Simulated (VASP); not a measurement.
# Sr2NiWO6 (I4/m) in VASP: single point with PBEsol

Aim: the single point of Sr2NiWO6 with PBEsol.

All numbers are computed with VASP 6.6.1; they aren't measurements. Logs are shortened: lines on timing, memory, paths and dates and some standing lists are left out, and cuts for length are marked.

## (1) The cell of the first run

Symmetry: I4/m, No. 87, tetragonal system. The conventional cell has a = 5.557 Å, b = 5.557 Å, c = 7.913 Å, α = 90.00°, β = 90.00°, γ = 90.00°. Within 3.5 Å of Sr (site symmetry -4) lie 12 O at 2.62 to 2.97 Å and 4 Ni at 3.41 Å and 4 W at 3.41 Å. Ni (site symmetry 4/m) has 6 O at 2.02 to 2.04 Å within 2.7 Å. W (site symmetry 4/m) has 6 O at 1.92 to 1.94 Å within 2.5 Å. Within 2.5 Å of O (site symmetry m) lie 1 W at 1.92 Å and 1 Ni at 2.04 Å. Within 2.6 Å of O (site symmetry 4) lie 1 W at 1.94 Å and 1 Ni at 2.02 Å.

## (2) Single point, PBEsol, collinear spin, ferromagnetic start

File INCAR:

```
PREC = Accurate
ENCUT = 520
EDIFF = 1E-6
ISMEAR = 0
SIGMA = 0.1
LREAL = False
LASPH = True
NELM = 150
ALGO = Normal
ISIF = 2
LWAVE = False
LCHARG = False
ISPIN = 2
MAGMOM = 0 0 2 0 0 0 0 0 0 0
LORBIT = 11
LMAXMIX = 4
GGA = PS
NBANDS = 55
```

File KPOINTS:

```
Automatic mesh
0
Gamma
  4 4 4
```

File POSCAR:

```
Sr2NiWO6
1.0
   -2.7785500000      2.7785500000      3.9565500000
    2.7785500000     -2.7785500000      3.9565500000
    2.7785500000      2.7785500000     -3.9565500000
Sr Ni W O
2 1 1 6
Direct
    0.7500000000      0.2500000000      0.5000000000
    0.2500000000      0.7500000000      0.5000000000
    0.0000000000      0.0000000000      0.0000000000
    0.5000000000      0.5000000000      0.0000000000
    0.2270000000      0.2890000000      0.5160000000
    0.2890000000      0.7730000000      0.0620000000
    0.7730000000      0.7110000000      0.4840000000
    0.7110000000      0.2270000000      0.9380000000
    0.2550000000      0.2550000000      0.0000000000
    0.7450000000      0.7450000000      0.0000000000
```

Potentials or basis: VASP PAW PBE potentials, release 64 (Sr_sv, Ni, W_sv, O).

Started as:

```console
$ cat potpaw_PBE.64/Sr_sv/POTCAR potpaw_PBE.64/Ni/POTCAR potpaw_PBE.64/W_sv/POTCAR potpaw_PBE.64/O/POTCAR > POTCAR
$ mpirun -np 1 vasp_std > vasp.out
```

OUTCAR:

```text
PREC = Accurate
   ENCUT = 520
   EDIFF = 1E-6
   ISMEAR = 0
   LREAL = False
   LASPH = True
   NELM = 150
   ISIF = 2
   ISPIN = 2
   LORBIT = 11
   GGA = PS

 ion  position               nearest neighbor table
   1  0.750  0.250  0.500-   6 2.62   5 2.62   7 2.62   8 2.62   9 2.78  10 2.78   9 2.78  10 2.78
                             8 2.97   6 2.97   5 2.97   7 2.97   4 3.41   3 3.41   3 3.41   4 3.41
   2  0.250  0.750  0.500-   8 2.62   7 2.62   5 2.62   6 2.62   9 2.78  10 2.78   9 2.78  10 2.78
                             6 2.97   8 2.97   7 2.97   5 2.97   4 3.41   3 3.41   4 3.41   3 3.41
   3  0.000  0.000  0.000-   9 2.02  10 2.02   6 2.04   8 2.04   5 2.04   7 2.04   1 3.41   1 3.41
                             2 3.41   1 3.41   2 3.41   2 3.41   1 3.41   2 3.41
   4  0.500  0.500  0.000-   6 1.92   8 1.92   7 1.92   5 1.92   9 1.94  10 1.94   1 3.41   2 3.41
                             2 3.41   1 3.41   1 3.41   2 3.41   2 3.41   1 3.41
   5  0.227  0.289  0.516-   4 1.92   3 2.04   1 2.62   2 2.62   1 2.97   2 2.97
   6  0.289  0.773  0.062-   4 1.92   3 2.04   1 2.62   2 2.62   2 2.97   1 2.97
   7  0.773  0.711  0.484-   4 1.92   3 2.04   2 2.62   1 2.62   2 2.97   1 2.97
   8  0.711  0.227  0.938-   4 1.92   3 2.04   2 2.62   1 2.62   1 2.97   2 2.97
   9  0.255  0.255  0.000-   4 1.94   3 2.02   1 2.78   2 2.78   2 2.78   1 2.78
  10  0.745  0.745  0.000-   4 1.94   3 2.02   2 2.78   1 2.78   1 2.78   2 2.78

  LATTYP: Found a body centered tetragonal cell.
 ALAT       =     5.5571000000
 C/A-ratio  =     1.4239621385

  Lattice vectors:

 A1 = (  -2.7785500000,   2.7785500000,   3.9565500000)
 A2 = (   2.7785500000,  -2.7785500000,   3.9565500000)
 A3 = (   2.7785500000,   2.7785500000,  -3.9565500000)

Analysis of symmetry for initial positions (statically):
=====================================================================
 Subroutine PRICEL returns:
 Original cell was already a primitive cell.

 Routine SETGRP: Setting up the symmetry group for a
 body centered tetragonal supercell.

 Subroutine GETGRP returns: Found  8 space group operations
 (whereof  8 operations were pure point group operations)
 out of a pool of 16 trial point group operations.

The static configuration has the point symmetry C_4h.

Analysis of symmetry for dynamics (positions and initial velocities):
=====================================================================
 Subroutine PRICEL returns:
 Original cell was already a primitive cell.

 Routine SETGRP: Setting up the symmetry group for a
 body centered tetragonal supercell.

 Subroutine GETGRP returns: Found  8 space group operations
 (whereof  8 operations were pure point group operations)
 out of a pool of 16 trial point group operations.

The dynamic configuration has the point symmetry C_4h.

Analysis of structural, dynamic, and magnetic symmetry:
=====================================================================
 Subroutine PRICEL returns:
 Original cell was already a primitive cell.

 Routine SETGRP: Setting up the symmetry group for a
 body centered tetragonal supercell.

 Subroutine GETGRP returns: Found  8 space group operations
 (whereof  8 operations were pure point group operations)
 out of a pool of 16 trial point group operations.

The overall configuration has the point symmetry C_4h.

 Subroutine INISYM returns: Found  8 space group operations
 (whereof  8 operations are pure point group operations),
 and found     1 'primitive' translations

----------------------------------------------------------------------------------------

                                     Primitive cell

  volume of cell :     122.1836

  direct lattice vectors                    reciprocal lattice vectors
    -2.778550000  2.778550000  3.956550000     0.000000000  0.179949974  0.126372724
     2.778550000 -2.778550000  3.956550000     0.179949974  0.000000000  0.126372724
     2.778550000  2.778550000 -3.956550000     0.179949974  0.179949974  0.000000000

  length of vectors
     5.576286229  5.576286229  5.576286229     0.219891015  0.219891015  0.254487694

  position of ions in fractional coordinates (direct lattice)
     0.750000000  0.250000000  0.500000000
     0.250000000  0.750000000  0.500000000
     0.000000000  0.000000000  0.000000000
     0.500000000  0.500000000  0.000000000
     0.227000000  0.289000000  0.516000000
     0.289000000  0.773000000  0.062000000
     0.773000000  0.711000000  0.484000000
     0.711000000  0.227000000  0.938000000
     0.255000000  0.255000000  0.000000000
     0.745000000  0.745000000  0.000000000

  ion indices of the primitive-cell ions
   primitive index   ion index
                 1           1
                 2           2
                 3           3
                 4           4
                 5           5
                 6           6
                 7           7
                 8           8
                 9           9
[... 25 lines left out ...]

 Found     14 irreducible k-points:

 Following reciprocal coordinates:
            Coordinates               Weight
  0.000000  0.000000  0.000000      1.000000
  0.250000  0.000000  0.000000      8.000000
  0.500000  0.000000  0.000000      4.000000
  0.250000  0.250000  0.000000      8.000000
  0.500000  0.250000  0.000000      8.000000
 -0.250000  0.500000  0.000000      8.000000
 -0.250000  0.250000  0.000000      4.000000
  0.500000  0.500000  0.000000      2.000000
  0.250000  0.250000  0.250000      2.000000
 -0.250000  0.250000  0.250000      4.000000
  0.500000  0.500000  0.250000      4.000000
 -0.250000  0.500000  0.250000      8.000000
 -0.250000 -0.250000  0.250000      2.000000
  0.500000  0.500000  0.500000      1.000000
   k-points           NKPTS =     14   k-points in BZ     NKDIM =     14   number of bands    NBANDS=     55
   number of dos      NEDOS =    301   number of ions     NIONS =     10
   total plane-waves  NPLWV =  74088
   dimension x,y,z NGX =    42 NGY =   42 NGZ =   42
   dimension x,y,z NGXF=    84 NGYF=   84 NGZF=   84
   ions per type =               2   1   1   6
   NGX,Y,Z   is equivalent  to a cutoff of  12.52, 12.52, 12.52 a.u.
   NGXF,Y,Z  is equivalent  to a cutoff of  25.04, 25.04, 25.04 a.u.
 SYSTEM =  unknown system
   PREC   = accura    normal or accurate (medium, high low for compatibility)
   ISTART =      0    job   : 0-new  1-cont  2-samecut
   ICHARG =      2    charge: 1-file 2-atom 10-const
   ISPIN  =      2    spin polarized calculation?
   LNONCOLLINEAR =      F non collinear calculations
   LSORBIT =      F    spin-orbit coupling
   LASPH  =      T    aspherical Exc in radial PAW
   ENCUT  =  520.0 eV  38.22 Ry    6.18 a.u.  10.37 10.37 10.37*2*pi/ulx,y,z
   NELM   =    150;   NELMIN=  2; NELMDL= -5     # of ELM steps
   EDIFF  = 0.1E-05   stopping-criterion for ELM
   LREAL  =      F    real-space projection
   EDIFFG = 0.1E-04   stopping-criterion for IOM
   NSW    =      0    number of steps for IOM
   IBRION =     -1    ionic relax: 0-MD 1-quasi-New 2-CG
   NFREE  =      0    steps in history (QN), initial steepest desc. (CG)
   ISIF   =      2    stress and relaxation
   ISYM   =      2    0-nonsym 1-usesym 2-fastsym
   POTIM  = 0.5000    time-step for ionic-motion
   TEBEG  =    0.0;   TEEND  =   0.0 temperature during run
   PSTRESS=    0.0 pullay stress
   NELECT =      80.0000    total number of electrons
   NUPDOWN=      -1.0000    fix difference up-down
   EMIN   =  10.00;   EMAX   =-10.00  energy-range for DOS
   EFERMI =   0.00;   METHOD = LEGACY
   ISMEAR =     0;   SIGMA  =   0.10  broadening in eV -4-tet -1-fermi 0-gaus
   EFERMI_NEDOS =   21; number of points for ismear=-14 and -15
   IALGO  =     38    algorithm
   IMIX   =      4    mixing-type and parameters
     AMIX     =   0.40;   BMIX     =  1.00
     AMIX_MAG =   1.60;   BMIX_MAG =  1.00
  volume/ion in A,a.u.               =      12.22        82.45
  Fermi-wavevector in a.u.,A,eV,Ry     =   1.421566  2.686371 27.495345  2.020851
  Thomas-Fermi vector in A             =   2.542362
   LORBIT       =     11    0 simple, 1 ext, 2 COOP (PROOUT), +10 PAW based schemes
   GGA     = PS    functional components
   LHFCALC =     F    Hartree Fock is set to
   AEXX    =    0.0000 exact exchange contribution
   IVDW    =     0    specifies the selected vdW correction
   LEPSILON=     F    determine dielectric tensor
   LRPA    =     F    only Hartree local field effects (RPA)
 spin polarized calculation
 Gauss-broadening in eV      SIGMA  =   0.10
  energy-cutoff  :      520.00
  volume of cell :      122.18
 maximum number of plane-waves:      3307
 NGX is ok and might be reduce to    42
   NGX = 21   NGY = 21   NGZ = 21

 number of electron      80.0000006 magnetization       2.0001809

 Free energy of the ion-electron system (eV)
  ---------------------------------------------------
  ext. energy  EPLUGINS =         0.00000000
  ---------------------------------------------------
  free energy    TOTEN  =       -78.52144848 eV

  energy without entropy =      -78.52144848  energy(sigma->0) =      -78.52144848

 E-fermi :   5.1848     XC(G=0): -11.5185

 val. band max:        4.8054742452   @ k =   0.5000   0.0000   0.0000
 cond. band min:       5.5580183341   @ k =   0.5000   0.5000   0.5000
 fundamental gap:      0.7525440888
 Fermi energy:         5.1848477486

 spin component 1

 k-point     1 :       0.0000    0.0000    0.0000
  band No.  band energies     occupation
      1     -70.7561      1.00000
      2     -35.0272      1.00000
      3     -35.0272      1.00000
      4     -35.0086      1.00000
      5     -28.9294      1.00000
      6     -28.8708      1.00000
[... 759 lines left out ...]
     51      12.7857      0.00000
     52      12.7857      0.00000
 Fermi energy:         5.1848477486

 spin component 2

 k-point     1 :       0.0000    0.0000    0.0000
  band No.  band energies     occupation
      1     -70.7364      1.00000
      2     -35.0015      1.00000
      3     -35.0015      1.00000
      4     -34.9846      1.00000
      5     -28.9310      1.00000
      6     -28.8724      1.00000
[... 759 lines left out ...]
     51      12.8059      0.00000
     52      12.8059      0.00000
 [bands above 52 left out]

------------------------ aborting loop because EDIFF is reached ----------------------------------------

  FORCE on cell =-STRESS in cart. coord.  units (eV):
  Direction    XX          YY          ZZ          XY          YZ          ZX
  --------------------------------------------------------------------------------------
  -------------------------------------------------------------------------------------
  Total       -1.1616543     -1.1616543     -1.9143136     -0.0000011     -0.0000000      0.0000000
  in kB      -15.2326130    -15.2326130    -25.1021309     -0.0000150     -0.0000000      0.0000000
  external PRESSURE =     -18.5224523 kB  Pullay stress =       0.0000000 kB

 VOLUME and BASIS-vectors are now :
 -----------------------------------------------------------------------------
  energy-cutoff  :      520.00
  volume of cell :      122.18
      direct lattice vectors                 reciprocal lattice vectors
    -2.778550000  2.778550000  3.956550000     0.000000000  0.179949974  0.126372724
     2.778550000 -2.778550000  3.956550000     0.179949974  0.000000000  0.126372724
     2.778550000  2.778550000 -3.956550000     0.179949974  0.179949974  0.000000000

 POSITION                                       TOTAL-FORCE (eV/Angst)
 -----------------------------------------------------------------------------------
     -0.00000      2.77855      1.97828        -0.000000     -0.000000     -0.000000
      2.77855     -0.00000      1.97828        -0.000000     -0.000000     -0.000000
      0.00000      0.00000      0.00000        -0.000000     -0.000000     -0.000000
      0.00000      0.00000      3.95655        -0.000000     -0.000000     -0.000000
      1.60600      1.26146      0.00000        -0.118124     -0.219472     -0.000000
      1.51709     -1.17255      3.95655         0.219472     -0.118124     -0.000000
      1.17255      1.51709      3.95655         0.118124      0.219472     -0.000000
      1.26146      3.95110     -0.00000        -0.219472      0.118124     -0.000000
      0.00000      0.00000      2.01784        -0.000000     -0.000000      0.251849
      0.00000      0.00000      5.89526         0.000000     -0.000000     -0.251849
 -----------------------------------------------------------------------------------
    total drift:                               -0.000000      0.000000     -0.000000

  FREE ENERGIE OF THE ION-ELECTRON SYSTEM (eV)
  ---------------------------------------------------
  free  energy   TOTEN  =       -78.5214484793 eV

  energy  without entropy=      -78.5214484769  energy(sigma->0) =      -78.52144848

 total charge

# of ion       s       p       d       tot
------------------------------------------
    1        1.996   5.758   0.204   7.958
    2        1.996   5.758   0.204   7.958
    3        0.346   0.470   8.187   9.003
    4        2.409   6.568   3.060  12.037
    5        1.558   3.468   0.000   5.025
    6        1.558   3.468   0.000   5.025
    7        1.558   3.468   0.000   5.025
    8        1.558   3.468   0.000   5.025
    9        1.555   3.461   0.000   5.017
   10        1.555   3.461   0.000   5.017
--------------------------------------------------
tot         16.088  39.348  11.655  67.091

 magnetization (x)

# of ion       s       p       d       tot
------------------------------------------
    1       -0.000  -0.000  -0.002  -0.003
    2       -0.000  -0.000  -0.002  -0.003
    3        0.003   0.002   1.566   1.571
    4        0.011   0.021   0.024   0.056
    5        0.007   0.054   0.000   0.062
    6        0.007   0.054   0.000   0.062
    7        0.007   0.054   0.000   0.062
    8        0.007   0.054   0.000   0.062
    9        0.008   0.051   0.000   0.059
   10        0.008   0.051   0.000   0.059
--------------------------------------------------
tot          0.059   0.342   1.586   1.987
```

It took 2.8 min on 1 thread of Intel Xeon 6975P-C (Granite Rapids), shared host; peak memory 0.4 GiB.

What came out:

```
Free energy                                           : -78.5214 eV
Pressure                                              : -1.9 GPa
Largest force                                         : 0.252 eV/Å
Band gap on the k mesh                                : 0.75 eV (least direct gap 0.89 eV)
Net moment                                            : 2.00 μB per cell
Site moments                                          : Sr -0.00; Ni +1.57; W +0.06; O +0.06 μB
Valence electrons inside the program's atomic spheres : Sr 7.96; Ni 9.00; W 12.04; O 5.03, 5.02 (each value once)
```

Forces in eV/Å, atoms in the order of the input:
```
Sr   0.000  0.000  0.000
Sr   0.000  0.000  0.000
Ni   0.000  0.000  0.000
W    0.000  0.000  0.000
O   -0.118 -0.219  0.000
O    0.219 -0.118  0.000
O    0.118  0.219  0.000
O   -0.219  0.118  0.000
O    0.000  0.000  0.252
O    0.000  0.000 -0.252
```

Levels at points of the mesh, in eV from the valence-band top:
Spin up:
```
           k point  band 37  band 38  band 39  band 40  band 41  band 42  band 43  band 44  band 45  band 46
(0.00, 0.00, 0.00)    -1.86    -1.51    -1.31    -1.31    -1.17     2.13     2.13     2.27     4.15     4.37
(0.50, 0.00, 0.00)    -1.43    -1.32    -1.26    -0.10     0.00     2.08     2.18     2.33     6.05     6.05
(0.50, 0.50, 0.00)    -1.47    -1.40    -1.25    -0.93    -0.73     1.96     2.76     2.78     5.38     6.04
(0.50, 0.50, 0.50)    -1.63    -1.51    -0.97    -0.92    -0.92     2.06     2.80     2.80     5.22     5.78
```
Spin down:
| k point | band 35 | band 36 | band 37 | band 38 | band 39 | band 40 | band 41 | band 42 | band 43 | band 44 |
| --- | --- | --- | --- | --- | --- | --- | --- | --- | --- | --- |
| (0.00, 0.00, 0.00) | -1.44 | -1.44 | -1.08 | -0.96 | -0.96 | 0.76 | 0.95 | 2.26 | 2.26 | 2.46 |
| (0.50, 0.00, 0.00) | -1.86 | -1.72 | -0.51 | -0.44 | -0.39 | 1.79 | 1.89 | 2.10 | 2.20 | 2.36 |
| (0.50, 0.50, 0.00) | -2.07 | -1.35 | -1.04 | -0.20 | -0.14 | 0.90 | 1.21 | 2.08 | 2.82 | 2.84 |
| (0.50, 0.50, 0.50) | -2.01 | -1.45 | -1.03 | -0.14 | -0.14 | 0.75 | 1.22 | 2.24 | 2.83 | 2.83 |

Caveat: the PAW data sets were made with another functional, which shifts forces and pressure a little; spin-orbit coupling is left out, which moves the levels of the heavy elements; a cell with one magnetic atom can't hold antiferromagnetic order, which such compounds often take. A k mesh can miss the band edges.
